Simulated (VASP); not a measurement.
# BaTe in VASP: notebook, part 2 of 2

VASP 6.6.1. Earlier steps stand in the parts before.

## (3) Single point, PBE

File INCAR:

```
PREC     = Accurate       # precision mode
ENCUT    = 400            # plane-wave cutoff, eV
EDIFF    = 1E-6           # SCF threshold, eV
ISMEAR   = 0              # smearing method
SIGMA    = 0.15           # smearing width, eV
LREAL    = False          # projectors in reciprocal space
LASPH    = True           # aspherical terms in the spheres
NELM     = 120            # most SCF steps
ALGO     = Normal         # electronic algorithm
ISIF     = 2              # what is computed and relaxed
LWAVE    = False          # write WAVECAR
LCHARG   = False          # write CHGCAR
GGA      = PE             # functional
NBANDS   = 42             # bands
GGA_COMPAT= False
```

File KPOINTS:

```
regular mesh
0
Gamma
  2 2 2
```

File POSCAR:

```
BaTe
1.0
    0.0000000000      6.8200000000      6.8200000000
    6.8200000000      0.0000000000      6.8200000000
    3.4100000000      3.4100000000      0.0000000000
Ba Te
4 4
Direct
   -0.0084468475      0.0018813050      0.0011957478
    0.0081081378      0.4996802786     -0.0081347507
    0.5016733138     -0.0024994135      0.0007947214
    0.5046119501      0.4991818915      0.0034016129
    0.2454388563      0.2558702346      0.5020545455
    0.2477463343      0.7451310850      0.5171278592
    0.7526461877      0.2467167155      0.4936334311
    0.7452834311      0.7559447214      0.4825469208
```

Potentials or basis: VASP PAW PBE potentials, release 64 (Ba_sv, Te).

Started as:

```sh
$ cat potpaw_PBE.64/Ba_sv/POTCAR potpaw_PBE.64/Te/POTCAR > POTCAR
$ mpirun -np 1 vasp_std > vasp.out
```

OUTCAR:

```text
PREC = Accurate
   ENCUT = 400
   EDIFF = 1E-6
   ISMEAR = 0
   LREAL = False
   LASPH = True
   NELM = 120
   ISIF = 2
   GGA = PE

 ion  position               nearest neighbor table
   1  0.992  0.002  0.001-   7 3.35   8 3.36   7 3.36   6 3.40   5 3.46   6 3.51   3 4.75   4 4.75

   2  0.008  0.500  0.992-   6 3.31   5 3.33   5 3.36   8 3.42   7 3.47   8 3.53
   3  0.502  0.998  0.001-   8 3.30   7 3.41   8 3.42   5 3.45   6 3.45   5 3.47   1 4.75
   4  0.505  0.499  0.003-   7 3.36   8 3.40   6 3.41   5 3.43   6 3.43   7 3.46   1 4.75
   5  0.245  0.256  0.502-   2 3.33   2 3.36   4 3.43   3 3.45   1 3.46   3 3.47
   6  0.248  0.745  0.517-   2 3.31   1 3.40   4 3.41   4 3.43   3 3.45   1 3.51
   7  0.753  0.247  0.494-   1 3.35   1 3.36   4 3.36   3 3.41   4 3.46   2 3.47
   8  0.745  0.756  0.483-   3 3.30   1 3.36   4 3.40   3 3.42   2 3.42   2 3.53

  LATTYP: Found a base centered orthorhombic cell.
 ALAT       =     9.6449364954
 B/A-ratio  =     1.4142135624
 C/A-ratio  =     0.5000000000

  Lattice vectors:

 A1 = (  -3.4100000000,   3.4100000000,  -6.8200000000)
 A2 = (  -3.4100000000,   3.4100000000,   6.8200000000)
 A3 = (   3.4100000000,   3.4100000000,   0.0000000000)

Analysis of symmetry for initial positions (statically):
=====================================================================
 Subroutine PRICEL returns:
 Original cell was already a primitive cell.

 Routine SETGRP: Setting up the symmetry group for a
 base centered orthorhombic supercell.

 Subroutine GETGRP returns: Found  1 space group operations
 (whereof  1 operations were pure point group operations)
 out of a pool of  8 trial point group operations.

The static configuration has the point symmetry C_1 .

Analysis of symmetry for dynamics (positions and initial velocities):
[... 129 lines left out ...]
  Thomas-Fermi vector in A             =   2.089436
   LORBIT       =      0    0 simple, 1 ext, 2 COOP (PROOUT), +10 PAW based schemes
   GGA     = PE    functional components
   LHFCALC =     F    Hartree Fock is set to
   AEXX    =    0.0000 exact exchange contribution
   IVDW    =     0    specifies the selected vdW correction
   LEPSILON=     F    determine dielectric tensor
   LRPA    =     F    only Hartree local field effects (RPA)
 non-spin polarized calculation
 Gauss-broadening in eV      SIGMA  =   0.15
  energy-cutoff  :      400.00
  volume of cell :      317.21
 maximum number of plane-waves:      5824
 NGX is ok and might be reduce to    64
   NGX = 31   NGY = 31   NGZ = 15

 number of electron      64.0000001 magnetization

 Free energy of the ion-electron system (eV)
  ---------------------------------------------------
  ext. energy  EPLUGINS =         0.00000000
  ---------------------------------------------------
  free energy    TOTEN  =       -33.68875765 eV

  energy without entropy =      -33.68875765  energy(sigma->0) =      -33.68875765

 E-fermi :   3.4805     XC(G=0):  -8.5498

 val. band max:        2.8291755448   @ k =   0.0000   0.0000   0.0000
 cond. band min:       4.1338331068   @ k =   0.0000   0.0000   0.5000
 fundamental gap:      1.3046575620
 Fermi energy:         3.4805199795

 k-point     1 :       0.0000    0.0000    0.0000
  band No.  band energies     occupation
      1     -24.0590      2.00000
      2     -24.0430      2.00000
      3     -24.0218      2.00000
      4     -23.9970      2.00000
      5      -9.8235      2.00000
      6      -9.8212      2.00000
[... 349 lines left out ...]
     41       7.2589      0.00000
     42       7.2773      0.00000

------------------------ aborting loop because EDIFF is reached ----------------------------------------

  FORCE on cell =-STRESS in cart. coord.  units (eV):
  Direction    XX          YY          ZZ          XY          YZ          ZX
  --------------------------------------------------------------------------------------
  -------------------------------------------------------------------------------------
  Total        9.4360015      9.7438706      8.4973041      0.9055249     -0.0075867      0.0217668
  in kB       47.6590587     49.2140343     42.9179154      4.5735964     -0.0383187      0.1099392
  external PRESSURE =      46.5970028 kB  Pullay stress =       0.0000000 kB

 VOLUME and BASIS-vectors are now :
 -----------------------------------------------------------------------------
  energy-cutoff  :      400.00
  volume of cell :      317.21
      direct lattice vectors                 reciprocal lattice vectors
     0.000000000  6.820000000  6.820000000    -0.073313783  0.073313783  0.073313783
     6.820000000  0.000000000  6.820000000     0.073313783 -0.073313783  0.073313783
     3.410000000  3.410000000  0.000000000     0.146627566  0.146627566 -0.146627566

 POSITION                                       TOTAL-FORCE (eV/Angst)
 -----------------------------------------------------------------------------------
      0.01691      6.76647      6.77522        -0.126199      0.247189      0.245086
      6.79008      3.43756      3.46312         0.096708     -0.149245     -0.270222
      6.80566      3.42412     10.22437         0.077039     -0.241801     -0.111483
      3.41602      3.45305      6.84587         0.002357     -0.142520     -0.057506
      3.45704      3.38590      3.41893        -0.220907      0.062445     -0.064771
      6.84520      3.45304      6.77142        -0.097015     -0.120254      0.296937
      3.36590      6.81634      6.81565         0.194387      0.031048      0.054765
      6.80103      6.72832     10.23838         0.073631      0.313137     -0.092805
 -----------------------------------------------------------------------------------
    total drift:                               -0.000052     -0.000129      0.000098

  FREE ENERGIE OF THE ION-ELECTRON SYSTEM (eV)
  ---------------------------------------------------
  free  energy   TOTEN  =       -33.6887576460 eV

  energy  without entropy=      -33.6887576457  energy(sigma->0) =      -33.68875765
```

stdout:

```text
POSCAR found type information on POSCAR BaTe
 POSCAR found :  2 types and       8 ions
 scaLAPACK will be used
 LDA part: xc-table for (Slater+PW92), standard interpolation
 POSCAR, INCAR and KPOINTS ok, starting setup
 FFT: planning ... GRIDC
 FFT: planning ... GRID_SOFT
 FFT: planning ... GRID
 WAVECAR not read
 entering main loop
```

Wall time 83 s (1 thread of Intel Xeon Platinum 8488C (Sapphire Rapids), shared host); peak memory 0.35 GiB.

Results:

| Property | Result |
| --- | --- |
| Free energy | -33.6888 eV |
| Pressure | 4.7 GPa |
| Largest force | 0.370 eV/Å |
| Band gap on the k mesh | 1.30 eV |

Forces in eV/Å, atoms in the order of the input:
```
Ba  -0.126  0.247  0.245
Ba   0.097 -0.149 -0.270
Ba   0.077 -0.242 -0.111
Ba   0.002 -0.143 -0.058
Te  -0.221  0.062 -0.065
Te  -0.097 -0.120  0.297
Te   0.194  0.031  0.055
Te   0.074  0.313 -0.093
```

Stress tensor (GPa, compression positive):
```
4.77 0.46 0.01
0.46 4.92 0.00
0.01 0.00 4.29
```

Caveat: the k points lie up to 0.65 Å⁻¹ apart; spin-orbit coupling is left out, which moves the levels of the heavy elements.

## (4) Molecular dynamics, PBE

File INCAR:

```
SYSTEM = BaTe
PREC     = Normal         ! precision mode
ENCUT    = 350            ! plane-wave cutoff, eV
EDIFF    = 1E-5           ! SCF threshold, eV
ISMEAR   = 0              ! smearing method
SIGMA    = 0.15           ! smearing width, eV
LREAL    = .False.        ! projectors in reciprocal space
LASPH    = .True.         ! aspherical terms in the spheres
NELM     = 120            ! most SCF steps
ALGO     = Normal         ! electronic algorithm
ISIF     = 2              ! what is computed and relaxed
LWAVE    = .False.        ! write WAVECAR
LCHARG   = .True.         ! write CHGCAR
GGA      = PE             ! functional
IBRION   = 0              ! ionic algorithm
NSW      = 12             ! ionic steps
POTIM    = 2.0            ! step
TEBEG    = 1200.0       
TEEND    = 1200.0       
ISYM     = 0            
NELMIN   = 4            
RANDOM_SEED= 308 0 0      
MDALGO   = 3            
LANGEVIN_GAMMA= 10 10        
GGA_COMPAT= .False.      
MAXMIX   = 40
```

File KPOINTS:

```
Automatic mesh
0
Gamma
  2 2 2
  0 0 0
```

File POSCAR:

```
BaTe
1.0
    0.0000000000      6.8200000000      6.8200000000
    6.8200000000      0.0000000000      6.8200000000
    3.4100000000      3.4100000000      0.0000000000
Ba Te
4 4
Direct
    0.0000000000      0.0000000000      0.0000000000
    0.0000000000      0.5000000000      0.0000000000
    0.5000000000      0.0000000000      0.0000000000
    0.5000000000      0.5000000000      0.0000000000
    0.2500000000      0.2500000000      0.5000000000
    0.2500000000      0.7500000000      0.5000000000
    0.7500000000      0.2500000000      0.5000000000
    0.7500000000      0.7500000000      0.5000000000
```

Started as:

```sh
$ cat potpaw_PBE.64/Ba_sv/POTCAR potpaw_PBE.64/Te/POTCAR > POTCAR
$ mpirun -np 1 vasp_std > vasp.out
```

It took 3.5 min on 1 thread of Intel Xeon Platinum 8488C (Sapphire Rapids), shared host; peak memory 0.31 GiB.

The path:
```csv
step,potential energy change (eV),largest force (eV/Å),pressure (GPa),volume (Å³),temperature (K)
1,0.0000,0.0000,4.58,317.21,1162
2,0.0010,0.0590,4.57,317.21,1147
3,0.0041,0.1229,4.57,317.21,1121
4,0.0086,0.1779,4.58,317.21,1020
5,0.0148,0.2315,4.58,317.21,941
6,0.0222,0.2813,4.59,317.21,885
7,0.0303,0.3238,4.59,317.21,878
8,0.0394,0.3634,4.60,317.21,803
9,0.0488,0.3959,4.61,317.21,761
10,0.0592,0.4313,4.62,317.21,723
11,0.0699,0.4681,4.63,317.21,694
12,0.0829,0.5087,4.64,317.21,745
```

Caveat: the k points lie up to 0.65 Å⁻¹ apart; spin-orbit coupling is left out, which moves the levels of the heavy elements.

## (5) The runs side by side

| task | cell | cutoff (eV) | gap on the mesh (eV) | pressure (GPa) | largest force (eV/Å) |
| --- | --- | --- | --- | --- | --- |
| single point | as given, atomic positions A | 400 | 1.30 | 4.6 | 0.19 |
| single point | as given, atomic positions B | 400 | 1.30 | 4.7 | 0.37 |
| molecular dynamics | as given, atomic positions C | 350 | - | - | - |

Alike in all rows: level PBE; potentials or basis VASP PAW PBE potentials, release 64 (Ba_sv, Te); no spin polarisation; k mesh 2 × 2 × 2; smearing gaussian 0.15 eV.

Caveats: all runs use coarse meshes; spin-orbit coupling is left out, which moves the levels of the heavy elements.

Total energies depend on the potentials used, so only differences within one code and one set of settings carry meaning.
